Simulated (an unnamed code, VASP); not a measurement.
# Cross-check of CrSBr between VASP and the unnamed code, part 2 of 3

Aim: how closely do two programs agree when they are given the same cell, functional and k mesh?

VASP 6.6.1 and the unnamed code.

So far: Set-up; VASP: single point, LDA.

### Step 3. The unnamed code: single point, LDA

Level of this step: the unnamed code beside VASP: Kohn-Sham DFT, plane waves, LDA (unnamed code).

The unnamed code runs on its default PAW (the set named soft_2) files.

The same cell, functional (in two slightly different forms), mesh and smearing now go to the unnamed code, which takes its cutoff from its data sets.

File input.yaml:

```yaml
crystal:
  lattice:
    - [3.54045614, 0.0, 0.0]
    - [0.0, 4.75547185, 0.0]
    - [0.0, 0.0, 20.6079277397]
  atoms:
    - { symbol: Br, position: [0.5, 0.5, 0.636062388] }
    - { symbol: Br, position: [0.0, 0.0, 0.363937612] }
    - { symbol: Cr, position: [0.0, 0.5, 0.549390363], spin: 3.0 }
    - { symbol: Cr, position: [0.5, 0.0, 0.450609637], spin: 3.0 }
    - { symbol: S, position: [0.0, 0.0, 0.52871555] }
    - { symbol: S, position: [0.5, 0.5, 0.47128445] }
hamiltonian:
  xc: lda
  pseudopotentials: { kind: paw }
magnetization:
  spin_polarized: true
kpoints:
  mp_grid: { grid: [2, 2, 1] }
scf:
  occupations: { method: gaussian, width: 0.05 }
  n_extra_bands: 10
efield:
  axis: 3
  dipole_correction: true
  ramp_width: 0.04
output:
  forces: true
  eigenvalues: true
```

On the command line:

```sh
> dft run input.yaml --threads 4 --pin off --max-ram 9216MiB --backend cpu --events-out ev --progress --plain --runs-dir out
```

Numbers of over 12 decimals in the logs are rounded to 6 here.

The program printed:

```text
scf.n_extra_bands = 10 over 27 filled bands (N_el = 54.0): the run solves 37 bands
Engine: dft, aarch64-unknown-linux-gnu
Pseudopotentials: kind: paw
Pseudopotential: Br, paw, valence charge 7, recommended cutoff 420 eV (normal), Br.paw
Pseudopotential: Cr, paw, valence charge 14, recommended cutoff 420 eV (normal), Cr.paw
Pseudopotential: S, paw, valence charge 6, recommended cutoff 420 eV (normal), S.paw
Functional definition: SPW92
  exchange = slater_x
  correlation = pw_c
Crystal: 6 atoms, lattice volume = 346.966 Å³
Basis set: ecut = 420 eV, 6737 PW (Γ)
Bands: 37, of which v1, the nominal top of the filled ones, is band 27 counted from 1 (26 counted from 0)
Symmetry: 4 space group operations
k-points: 4
Non-local potential: Br, projectors of the file, l = 0: 2, l = 1: 2, l = 2: 2
Non-local potential: Cr, projectors of the file, l = 0: 3, l = 1: 2, l = 2: 3, l = 3: 1
Non-local potential: S, projectors of the file, l = 0: 2, l = 1: 2, l = 2: 2
PAW form: soft (Blöchl's): semilocal exchange-correlation on the pseudo side does not see the compensation charge
PAW frozen core: Br, regenerated for the run's functional, and the local potential with it (the file was generated under x = pbe(κ = 0.804, μ = 0.219515), c = pbe(β = 0.066725))
PAW frozen core: Cr, regenerated for the run's functional, and the local potential with it (the file was generated under x = pbe(κ = 0.804, μ = 0.219515), c = pbe(β = 0.066725))
PAW frozen core: S, regenerated for the run's functional, and the local potential with it (the file was generated under x = pbe(κ = 0.804, μ = 0.219515), c = pbe(β = 0.066725))
PAW one-centre angular grid: Br, 110 points (default); XC on 64 Gauss nodes
PAW one-centre angular grid: Cr, 590 points (default); XC on 64 Gauss nodes
PAW one-centre angular grid: S, 110 points (default); XC on 64 Gauss nodes
Initial density: superposition of atomic densities (neutral atoms: chi_scale 0, normalization atom)
Starting moments: Σ|m| = 6 μB on 2 of 6 sites
Initial wavefunctions: pseudopotential atomic-orbital guess
Functional: x = slater, c = lda
SCF iter   1: F=—  HF=-13778.466158 eV  |F-HF|=—  |Δ(HF+E_count)|=         —  Δρ=3.30e-2 (↑3.30e-2 ↓2.99e-2)  dr2=1.46e1  dr2_m=2.65e-1  M=6.000 μB ∫|m|=6.198 μB  β_m=1.00  ethr=3.10e-3  p=-0.000 e·Å  D=-3.48e-14 V/Å  ΔV_dip=0.00 eV  dr2_dipole=1.26e-5  V_vac-E_F(+/−)=5.66/5.66 eV  ⟨swp⟩=12.4  Hψ=1673  notcnv=0
Mixer restart at iter 1: flushing history
efield: sawtooth ramp at fractional position 0.9800 (placed from the atoms, in the widest stretch of the axis that holds none; the zero of the levels goes with the place), width 0.0400; the density the first Hamiltonian is built on has a dipole p = -0.000 e·Å; the dipole correction subtracts the counter field D = -3.48e-14 V/Å, which shifts the + side's vacuum level by +0.00 eV against the − side's; the planar-averaged density in the ramp window peaks in size at 3.7e-6 e/Å³
preconditioner: auto → Resta (q_TF=auto, 2.001 Å⁻¹)  ε∞=3.0  [insulator: Δε(μ)=0.341 eV  Ē_g=8.739 eV  σ=0.050 eV  W_gap=1.00  n_scr=44 (ndim 8)  ℏωp=12.3 eV  f_vac=0.597  D(μ)=0.00/eV (n_scr^D=0)  ε∞_Penn≈3.0  vacuum switching on, ρ_ref=5.5e-3 e/Å³]
spin=Collinear: Resta preconditioning applied to the charge; magnetization (m = ρ↑ − ρ↓) channel mixes plain (no charge-response kernel on spin).
SCF iter   2: F=—  HF=-13776.390629 eV  |F-HF|=—  |Δ(HF+E_count)|=    2.08e0  Δρ=1.42e-2 (↑1.01e-2 ↓1.42e-2)  dr2=8.95e-1  dr2_m=2.69e-1  M=6.000 μB ∫|m|=6.484 μB  β_m=1.00  ethr=3.10e-3  p=0.001 e·Å  D=3.86e-4 V/Å  ΔV_dip=-0.01 eV  dr2_dipole=1.01e-5  V_vac-E_F(+/−)=6.23/6.24 eV  ⟨swp⟩=3.4  Hψ=724  notcnv=0  defer=20  κ⁻¹=1.0e0(r=1)
density mixer auto → broyden: gapped, with many states about μ (density of states about μ 0.64 of a free-electron gas's, 44 screened modes)
SCF iter   3: F=—  HF=-13776.020162 eV  |F-HF|=—  |Δ(HF+E_count)|=   3.70e-1  Δρ=5.08e-3 (↑5.05e-3 ↓5.08e-3)  dr2=1.99e-1  dr2_m=2.42e-3  M=6.000 μB ∫|m|=6.612 μB  β_m=1.00  ethr=1.66e-3  p=-0.000 e·Å  D=-1.23e-5 V/Å  ΔV_dip=0.00 eV  dr2_dipole=2.03e-7  V_vac-E_F(+/−)=6.13/6.13 eV  ⟨swp⟩=2.0  Hψ=430  notcnv=0  defer=20  κ⁻¹=3.7e-2(r=2)
SCF iter   4: F=—  HF=-13775.884395 eV  |F-HF|=—  |Δ(HF+E_count)|=   1.36e-1  Δρ=2.89e-3 (↑2.85e-3 ↓2.89e-3)  dr2=6.22e-2  dr2_m=4.21e-4  M=6.000 μB ∫|m|=6.644 μB  β_m=1.00  ethr=3.68e-4  p=0.000 e·Å  D=4.31e-5 V/Å  ΔV_dip=-0.00 eV  dr2_dipole=1.52e-8  V_vac-E_F(+/−)=5.98/5.98 eV  ⟨swp⟩=2.5  Hψ=504  notcnv=0  defer=20  κ⁻¹=2.3e-3(r=3)
SCF iter   5: F=—  HF=-13775.845653 eV  |F-HF|=—  |Δ(HF+E_count)|=         —  Δρ=6.15e-4 (↑6.15e-4 ↓6.15e-4)  dr2=4.12e-3  dr2_m=2.69e-5  M=6.000 μB ∫|m|=6.668 μB  β_m=1.00  ethr=1.15e-4  p=0.000 e·Å  D=1.76e-6 V/Å  ΔV_dip=-0.00 eV  dr2_dipole=1.06e-8  V_vac-E_F(+/−)=5.86/5.86 eV  ⟨swp⟩=2.2  Hψ=540  notcnv=0  defer=20  κ⁻¹=2.3e-3(r=3)
SCF iter   6: F=—  HF=-13775.846947 eV  |F-HF|=—  |Δ(HF+E_count)|=   1.29e-3  Δρ=4.00e-4 (↑4.00e-4 ↓3.82e-4)  dr2=2.00e-3  dr2_m=1.46e-5  M=6.000 μB ∫|m|=6.663 μB  β_m=1.00  ethr=7.64e-6  p=0.000 e·Å  D=1.36e-5 V/Å  ΔV_dip=-0.00 eV  dr2_dipole=1.73e-9  V_vac-E_F(+/−)=5.85/5.85 eV  ⟨swp⟩=2.1  Hψ=386  notcnv=0  defer=20  κ⁻¹=3.8e-5(r=4)
SCF iter   7: F=—  HF=-13775.848201 eV  |F-HF|=—  |Δ(HF+E_count)|=   1.25e-3  Δρ=1.15e-4 (↑1.15e-4 ↓1.13e-4)  dr2=1.92e-4  dr2_m=5.41e-6  M=6.000 μB ∫|m|=6.655 μB  β_m=1.00  ethr=3.70e-6  p=0.000 e·Å  D=6.33e-6 V/Å  ΔV_dip=-0.00 eV  dr2_dipole=6.11e-10  V_vac-E_F(+/−)=5.83/5.83 eV  ⟨swp⟩=2.2  Hψ=461  notcnv=0  defer=20  κ⁻¹=2.7e-6(r=5)
SCF iter   8: F=—  HF=-13775.848176 eV  |F-HF|=—  |Δ(HF+E_count)|=   2.51e-5  Δρ=5.76e-5 (↑5.76e-5 ↓5.01e-5)  dr2=6.13e-5  dr2_m=5.11e-7  M=6.000 μB ∫|m|=6.656 μB  β_m=1.00  ethr=3.55e-7  p=0.000 e·Å  D=3.10e-6 V/Å  ΔV_dip=-0.00 eV  dr2_dipole=1.63e-13  V_vac-E_F(+/−)=5.83/5.83 eV  ⟨swp⟩=2.6  Hψ=508  notcnv=0  defer=20  κ⁻¹=5.3e-7(r=6)
SCF iter   9: F=—  HF=-13775.848166 eV  |F-HF|=—  |Δ(HF+E_count)|=   9.98e-6  Δρ=3.09e-5 (↑3.09e-5 ↓1.72e-5)  dr2=5.81e-6  dr2_m=5.96e-7  M=6.000 μB ∫|m|=6.657 μB  β_m=1.00  ethr=1.14e-7  p=0.000 e·Å  D=2.43e-6 V/Å  ΔV_dip=-0.00 eV  dr2_dipole=2.93e-10  V_vac-E_F(+/−)=5.82/5.82 eV  ⟨swp⟩=2.0  Hψ=418  notcnv=0  defer=20  κ⁻¹=1.3e-7(r=7)
[...]
Mixer restart at iter 22: flushing history
iter 23 met the thresholds in force, and the SCF goes on: an eigenvalue changes by 7.62 meV, over its tolerance of 1.00 meV (output.eigenvalues, Limitations)
SCF iter  23: F=-13775.848175 eV  HF=-13775.848175 eV  |F-HF|=6.30e-9  |Δ(HF+E_count)|=  9.39e-10  Δρ=7.27e-7 (↑7.27e-7 ↓3.84e-7)  dr2=6.49e-9  dr2_m=1.06e-10  M=6.000 μB ∫|m|=6.657 μB  β_m=1.00  ethr=4.14e-12  p=-0.000 e·Å  D=-8.73e-7 V/Å  ΔV_dip=0.00 eV  dr2_dipole=9.22e-11  V_vac-E_F(+/−)=5.81/5.81 eV  ⟨swp⟩=1.4  Hψ=762  notcnv=0  κ⁻¹=1.0e0(r=1)
iter 24 met the thresholds in force, and the SCF goes on: an eigenvalue changes by 4.03 meV, over its tolerance of 1.00 meV (output.eigenvalues, Limitations)
SCF iter  24: F=-13775.848175 eV  HF=-13775.848175 eV  |F-HF|=2.24e-9  |Δ(HF+E_count)|=  7.22e-10  Δρ=2.18e-7 (↑2.18e-7 ↓1.11e-7)  dr2=1.76e-9  dr2_m=1.42e-11  M=6.000 μB ∫|m|=6.657 μB  β_m=1.00  ethr=4.14e-12  p=0.000 e·Å  D=2.32e-6 V/Å  ΔV_dip=-0.00 eV  dr2_dipole=4.91e-10  V_vac-E_F(+/−)=5.81/5.81 eV  ⟨swp⟩=1.0  Hψ=744  notcnv=0  κ⁻¹=1.3e-1(r=2)
iter 25 met the thresholds in force, and the SCF goes on: an eigenvalue changes by 2.26 meV, over its tolerance of 1.00 meV (output.eigenvalues, Limitations)
SCF iter  25: F=-13775.848175 eV  HF=-13775.848175 eV  |F-HF|=7.37e-10  |Δ(HF+E_count)|=  1.56e-10  Δρ=1.43e-7 (↑1.43e-7 ↓7.48e-8)  dr2=6.11e-10  dr2_m=5.15e-12  M=6.000 μB ∫|m|=6.657 μB  β_m=1.00  ethr=3.27e-12  p=-0.000 e·Å  D=-1.43e-6 V/Å  ΔV_dip=0.00 eV  dr2_dipole=1.77e-10  V_vac-E_F(+/−)=5.81/5.81 eV  ⟨swp⟩=1.2  Hψ=676  notcnv=0  κ⁻¹=1.4e-2(r=3)
iter 26 met the thresholds in force, and the SCF goes on: an eigenvalue changes by 1.10 meV, over its tolerance of 1.00 meV (output.eigenvalues, Limitations)
SCF iter  26: F=-13775.848175 eV  HF=-13775.848175 eV  |F-HF|=1.47e-10  |Δ(HF+E_count)|=  5.64e-11  Δρ=6.58e-8 (↑6.58e-8 ↓5.17e-8)  dr2=1.51e-10  dr2_m=3.62e-13  M=6.000 μB ∫|m|=6.657 μB  β_m=1.00  ethr=1.13e-12  p=0.000 e·Å  D=1.71e-7 V/Å  ΔV_dip=-0.00 eV  dr2_dipole=2.36e-12  V_vac-E_F(+/−)=5.81/5.81 eV  ⟨swp⟩=1.2  Hψ=697  notcnv=0  κ⁻¹=4.0e-3(r=4)
SCF iter  27: F=-13775.848175 eV  HF=-13775.848175 eV  |F-HF|=7.46e-11  |Δ(HF+E_count)|=  3.64e-12  Δρ=5.64e-8 (↑5.64e-8 ↓3.40e-8)  dr2=3.31e-11  dr2_m=4.32e-13  M=6.000 μB ∫|m|=6.657 μB  ethr=1.00e-12  p=0.000 e·Å  D=3.50e-9 V/Å  ΔV_dip=-0.00 eV  dr2_dipole=2.41e-14  V_vac-E_F(+/−)=5.81/5.81 eV  ⟨swp⟩=1.1  Hψ=625  notcnv=0
SCF 1 converged in 27 iterations: F = -13775.848175 eV  dr2 = 3.31e-11
  greatest PAW one-centre occupation: 1.000 electrons in one spin orbital (limit 2), on the Cr atom at site 3 (counted from 0), in its partial waves of l = 0
this state was not tested for a lower state beside it, because the mixer in use, unlike msr1, does not test its closes by its own steps (another_mixer; see scf.mixing.algorithm and scf.lower_state_search)
SCF converged after 27 iterations
an eigenvalue changed by more than its tolerance at an iteration that met the thresholds in force, so the SCF went on 6 times, its first undamped step at iteration 22: the last check found none over its tolerance
Magnetization: 6.0000 μB (30.0000 up, 24.0000 down)
Absolute magnetization: 6.6523 μB (∫|ρ↑−ρ↓|, with the PAW one-centre terms)
Spin contamination: 0.1196 ħ² per cell (⟨S²⟩ above its minimum at these occupations)
Per-site moments (μB) at R_I (Å): [(-0.00630733, 1.037335), (-0.00630733, 1.037335), (2.693742, 0.986946), (2.693742, 0.986946), (-0.084534, 0.986946), (-0.084534, 0.986946)]
Free energy (F): -13775.848175 eV
Harris-Foulkes:  -13775.848175 eV  (|F-HF|=7.46e-11)
Internal energy: -13775.848150 eV  (E = F + TS)
E sigma→0 (E₀):  -13775.848162 eV
Entropy (-TS):   -0.000024 eV (-0.004 meV/atom)
Fermi energy:    -1.203061 eV
Dipole field:    D = 0.000000 V/Å  (p = 0.000000 e·Å, saw-weighted, corrected)
Work function:   Φ+ = 5.8150 eV   Φ− = 5.8150 eV
Levels:          The Fermi level and band energies are counted from a zero that moves with the ramp; work functions are not
--- Per-component energies (eV) ---
  E_band       = -1054.728456
  E_kinetic    = 1164.252522
  E_local      = -32539.357205  (includes V_loc(G=0)·N_el)
  E_nonlocal   = 373.799838
  E_hartree    = 15600.401391
  E_xc         = -988.314723
  E_vxc        = -735.801815  (∫ρ·V_xc dr)
  E_paw        = -7744.076898  (= ΣΔE_a)
  E_vpaw       = -518.425793  (= ΣTr[D̂ρ^β])
  E_aug_tail   = 0.000708  (compensation charges beyond the density's cutoff)
  E_efield     = 0.000000  (sawtooth field / dipole correction)
  E_vefield    = 0.000000  (∫n·V_field dr)
  E_ewald      = 10355.996551
  E_core_change = 1.449667  (= ΣΔE_core)
  E_smearing   = -0.000024  (= −TS)
  E_closure    = 0.000000  (closes the sum)
  Σ components = -13775.848175   (vs F -13775.848175, Δ=0.00e0)
--- Forces (eV/Å), atoms counted from 1 ---
  atom   1  Br     0.00000000     0.00000000    -0.81191083
  atom   2  Br     0.00000000     0.00000000     0.81191086
  atom   3  Cr     0.00000000     0.00000000     0.09809224
  atom   4  Cr     0.00000000     0.00000000    -0.09809245
  atom   5  S      0.00000000     0.00000000    -0.69238733
  atom   6  S      0.00000000     0.00000000     0.69238666
  max |Σ_I F_I| component: 8.53e-7 eV/Å
--- Band table (eV; the first three rows and the last of 8) ---
  k-point 0 ↑: bands = [... 23 lower, -2.6216, -2.4349, -2.3307, -2.2873, -2.1155, -1.6398, -1.3223, -1.0825, ... 6 higher]
  k-point 1 ↑: bands = [... 23 lower, -3.0100, -2.4909, -2.4909, -1.8326, -1.8326, -1.7652, -1.7652, 0.6808, ... 6 higher]
  k-point 2 ↑: bands = [... 23 lower, -3.4117, -2.3003, -2.3003, -2.0823, -2.0823, -1.7522, -1.7522, -1.0591, ... 6 higher]
  k-point 3 ↓: bands = [... 23 lower, -3.1726, 0.0838, 0.0838, 0.5708, 0.5708, 0.6342, 0.6342, 2.0132, ... 6 higher]
```

Elapsed: 5 s, on 4 threads of Arm Neoverse V2, shared host; peak memory 0.61 GiB; 17 s of CPU time.

### Step 4. Side by side

Known differences besides the PAW data sets themselves: the two LDA forms differ slightly; the data sets hold 54 valence electrons in the unnamed code (default PAW (the set named soft_2) files) and 38 in VASP; the cutoff is 420 eV in the unnamed code and 350 eV in VASP (PREC = Normal); the unnamed code makes its cores anew for this functional, VASP keeps those of its PBE data sets; site moments are counted in spheres of each program's own size. Total energies have different zeros and are not compared.

Both answers:

```
              quantity  unnamed  VASP  difference
gap on the k mesh (eV)   0.240  0.226      +0.014
     total moment (μB)    6.00   6.00        0.00
    moment on Cr4 (μB)    2.69   2.93       -0.23
    moment on Cr3 (μB)    2.69   2.93       -0.23
     moment on S6 (μB)   -0.09  -0.10       +0.01
     moment on S5 (μB)   -0.09  -0.10       +0.01
```

Forces (eV/Å; atoms numbered as in POSCAR):

```
atom       unnamed x, y, z          VASP x, y, z
 Br1  0.000, 0.000, -0.812  0.000, 0.000, -0.785
 Br2   0.000, 0.000, 0.812   0.000, 0.000, 0.785
 Cr3   0.000, 0.000, 0.098   0.000, 0.000, 0.125
 Cr4  0.000, 0.000, -0.098  0.000, 0.000, -0.125
  S5  0.000, 0.000, -0.692  0.000, 0.000, -0.657
  S6   0.000, 0.000, 0.692   0.000, 0.000, 0.657
```

The forces differ by 17 meV/Å r.m.s., which is 5.0 % of the r.m.s. force of 0.34 eV/Å (both taken over all components).

### Step 5. Further runs

The difference is large enough to ask for its cause, so further runs change the set-up of one program at a time, as the table lists.

```
                                                           run  r.m.s. force difference (% of the r.m.s. force)
                                                      as above                                              5.0
cores kept as stored, as VASP does, whose cores stay as stored                                              4.1
                     unnamed's larger PAW set (cutoff 1070 eV)                                              4.9
                   norm-conserving potentials (cutoff 1279 eV)                                              2.5
```

Wall times of the further runs, in the table's order: the unnamed code 5.5 s, the unnamed code 20 s and the unnamed code 22 s, on 4 threads of Arm Neoverse V2, shared host.

### Step 6. VASP: single point, PBEsol

A single point gives forces, pressure and levels at one fixed geometry, so differences don't come from the geometry; what else differs is listed under the comparison.

File INCAR:

```
SYSTEM = CrSBr
PREC = Normal
ENCUT = 350
EDIFF = 1E-06
NELM = 120
ISMEAR = 0
SIGMA = 0.05
LREAL = .FALSE.
ALGO = Normal
GGA = PS
NBANDS = 32
ISPIN = 2
MAGMOM = 0 0 3 3 0 0
LASPH = .TRUE.
LMAXMIX = 4
LORBIT = 11
LWAVE = .FALSE.
LCHARG = .FALSE.
KPAR = 4
IDIPOL = 3
LDIPOL = .TRUE.
DIPOL = 0.5 0.5 0.5
LVHAR = .TRUE.
LVACPOTAV = .TRUE.
```

File POSCAR:

```
CrSBr
1.0
    3.5404561400      0.0000000000      0.0000000000
    0.0000000000      4.7554718500      0.0000000000
    0.0000000000      0.0000000000     20.6079277397
Br Cr S
2 2 2
Direct
    0.5000000000      0.5000000000      0.6360623880
    0.0000000000      0.0000000000      0.3639376120
    0.0000000000      0.5000000000      0.5493903630
    0.5000000000      0.0000000000      0.4506096370
    0.0000000000      0.0000000000      0.5287155500
    0.5000000000      0.5000000000      0.4712844500
```

File KPOINTS:

```
Automatic mesh
0
Gamma
7 6 1
0 0 0
```

PAW data sets: Br, Cr and S (PBE family, release 64).

On the command line:

```sh
> mpirun -np 4 vasp_std
```

The program printed:

```text
[banner, memory and clock lines left out]
running    4 mpi-ranks, on    1 nodes
[...]
[... a notice as in an earlier step ...]

 LDA part: xc-table for (Slater+PW92), standard interpolation
 POSCAR, INCAR and KPOINTS ok, starting setup
[...]
entering main loop
       N       E                     dE             d eps       ncg     rms          rms(c)
DAV:   1     0.290339185451E+03    0.29034E+03   -0.10282E+04  2048   0.682E+02
DAV:   2     0.114114881317E+02   -0.27893E+03   -0.26035E+03  2312   0.193E+02
DAV:   3    -0.385883193560E+02   -0.50000E+02   -0.48363E+02  2960   0.912E+01
DAV:   4    -0.409142090661E+02   -0.23259E+01   -0.23152E+01  2784   0.274E+01
[...]
DAV:  26    -0.371779585671E+02   -0.13185E-05   -0.17773E-08  1656   0.711E-04    0.234E-04
DAV:  27    -0.371779598744E+02   -0.13072E-05   -0.22018E-08  1640   0.595E-04    0.980E-05
DAV:  28    -0.371779606575E+02   -0.78318E-06   -0.14705E-08  1600   0.547E-04
 [... a notice as in an earlier step ...]

   1 F= -.37177961E+02 E0= -.37177961E+02  d E =-.189026E-08  mag=     6.0000
```

OUTCAR, selected parts (step 6):

```text
  Total       -2.8517904     -2.6404542     -2.2214359      0.0000000      0.0000000      0.0000000
  in kB      -13.1686430    -12.1927612    -10.2578706      0.0000000      0.0000000      0.0000000
  external PRESSURE =     -11.8730916 kB  Pullay stress =       0.0000000 kB

 POSITION                                       TOTAL-FORCE (eV/Angst)
 -----------------------------------------------------------------------------------
      1.77023      2.37774     13.10793         0.000000      0.000000     -0.272867
      0.00000      0.00000      7.50000         0.000000      0.000000      0.272867
      0.00000      2.37774     11.32180         0.000000      0.000000     -0.100515
      1.77023      0.00000      9.28613         0.000000      0.000000      0.100515
      0.00000      0.00000     10.89573         0.000000      0.000000     -0.336313
      1.77023      2.37774      9.71220         0.000000      0.000000      0.336313
 -----------------------------------------------------------------------------------
    total drift:                                0.000000      0.000000      0.000000

  FREE ENERGIE OF THE ION-ELECTRON SYSTEM (eV)
  ---------------------------------------------------
  free  energy   TOTEN  =       -37.1779606575 eV

  energy  without entropy=      -37.1779606556  energy(sigma->0) =      -37.17796066

 magnetization (x)
# of ion       s       p       d       tot
------------------------------------------
    1        0.001  -0.001   0.006   0.005
    2        0.001  -0.001   0.006   0.005
    3        0.044   0.044   2.885   2.974
    4        0.044   0.044   2.885   2.974
    5       -0.008  -0.120   0.000  -0.128
    6       -0.008  -0.120   0.000  -0.128
--------------------------------------------------
tot          0.075  -0.154   5.781   5.702

[... 1 part as in an earlier step ...]

[... 2 further parts left out ...]
[key lines of the parts left out:]
E-fermi :  -2.3803
```

### Step 7. The unnamed code: single point, PBEsol

The same cell, functional, mesh and smearing now go to the unnamed code, which takes its cutoff from its data sets.

input.yaml: that of step 3 with these lines changed.

```diff
@@ -13,3 +13,3 @@
 hamiltonian:
-  xc: lda
+  xc: pbesol
   pseudopotentials: { kind: paw }
@@ -18,3 +18,3 @@
 kpoints:
-  mp_grid: { grid: [2, 2, 1] }
+  mp_grid: { grid: [7, 6, 1] }
 scf:
@@ -29 +29,5 @@
   eigenvalues: true
+  write_density: true
+  write_potential: true
+  elf: true
+  volumetric_format: npy
```

On the command line:

```sh
> dft run input.yaml --threads 4 --pin off --max-ram 9216MiB --backend cpu --events-out ev --progress --plain --runs-dir out
```

The program printed:

```text
[...]
Crystal: 6 atoms, lattice volume = 346.966 Å³
Basis set: ecut = 420 eV, 6737 PW (Γ), exchange–correlation on 48×64×288 points (8 copies of the dense FFT grid, shifted against one another)
Bands: 37, of which v1, the nominal top of the filled ones, is band 27 counted from 1 (26 counted from 0)
[...]
k-point 1 ↑: bands = [... 23 lower, -2.9375, -2.4112, -2.1435, -2.0601, -1.8355, -1.8326, -1.6325, -0.3168, ... 6 higher]
  k-point 2 ↑: bands = [... 23 lower, -2.8934, -2.4324, -2.0890, -1.9286, -1.7945, -1.7448, -1.7003, 0.4004, ... 6 higher]
  k-point 15 ↓: bands = [... 23 lower, -3.0456, 0.4511, 0.4512, 0.9481, 0.9481, 1.0585, 1.0585, 2.1456, ... 6 higher]
[key lines of the parts left out:]
SCF converged after 21 iterations
Magnetization: 6.0000 μB (30.0000 up, 24.0000 down)
Free energy (F): -13945.441961 eV
Fermi energy:    -1.032290 eV
Dipole field:    D = 0.000007 V/Å  (p = 0.000014 e·Å, saw-weighted, corrected)
Work function:   Φ+ = 5.6502 eV   Φ− = 5.6503 eV
```

The job ended after 21 s (4 threads; peak memory 0.9 GiB).

### Step 8. Differences

Both answers:

```
              quantity  unnamed  VASP  difference
gap on the k mesh (eV)   0.391  0.363      +0.028
     total moment (μB)    6.00   6.00        0.00
    moment on Cr4 (μB)    2.71   2.97       -0.27
    moment on Cr3 (μB)    2.71   2.97       -0.27
     moment on S6 (μB)   -0.10  -0.13       +0.03
     moment on S5 (μB)   -0.10  -0.13       +0.03
```

Forces (eV/Å; atoms numbered as in POSCAR):

```
atom       unnamed x, y, z          VASP x, y, z
 Br1  0.000, 0.000, -0.272  0.000, 0.000, -0.273
 Br2   0.000, 0.000, 0.272   0.000, 0.000, 0.273
 Cr3  0.000, 0.000, -0.118  0.000, 0.000, -0.101
 Cr4   0.000, 0.000, 0.118   0.000, 0.000, 0.101
  S5  0.000, 0.000, -0.348  0.000, 0.000, -0.336
  S6   0.000, 0.000, 0.348   0.000, 0.000, 0.336
```

The forces differ by 6.9 meV/Å r.m.s., which is 4.7 % of the r.m.s. force of 0.15 eV/Å (both taken over all components).

[end of part 2 of 3]

[Lines on the potential files, build, host, timing and source positions are cut from VASP's logs without a mark.]

[Logs are printed without paths, hosts, clocks, repeated set-up lines and the standing remarks that a program may print on its own settings, such as how far it seeks lower states.]

[Hosts, paths, dates, database ids (printed as entryN), source tags and the programs' standing remarks are cut or masked in the printed files.]
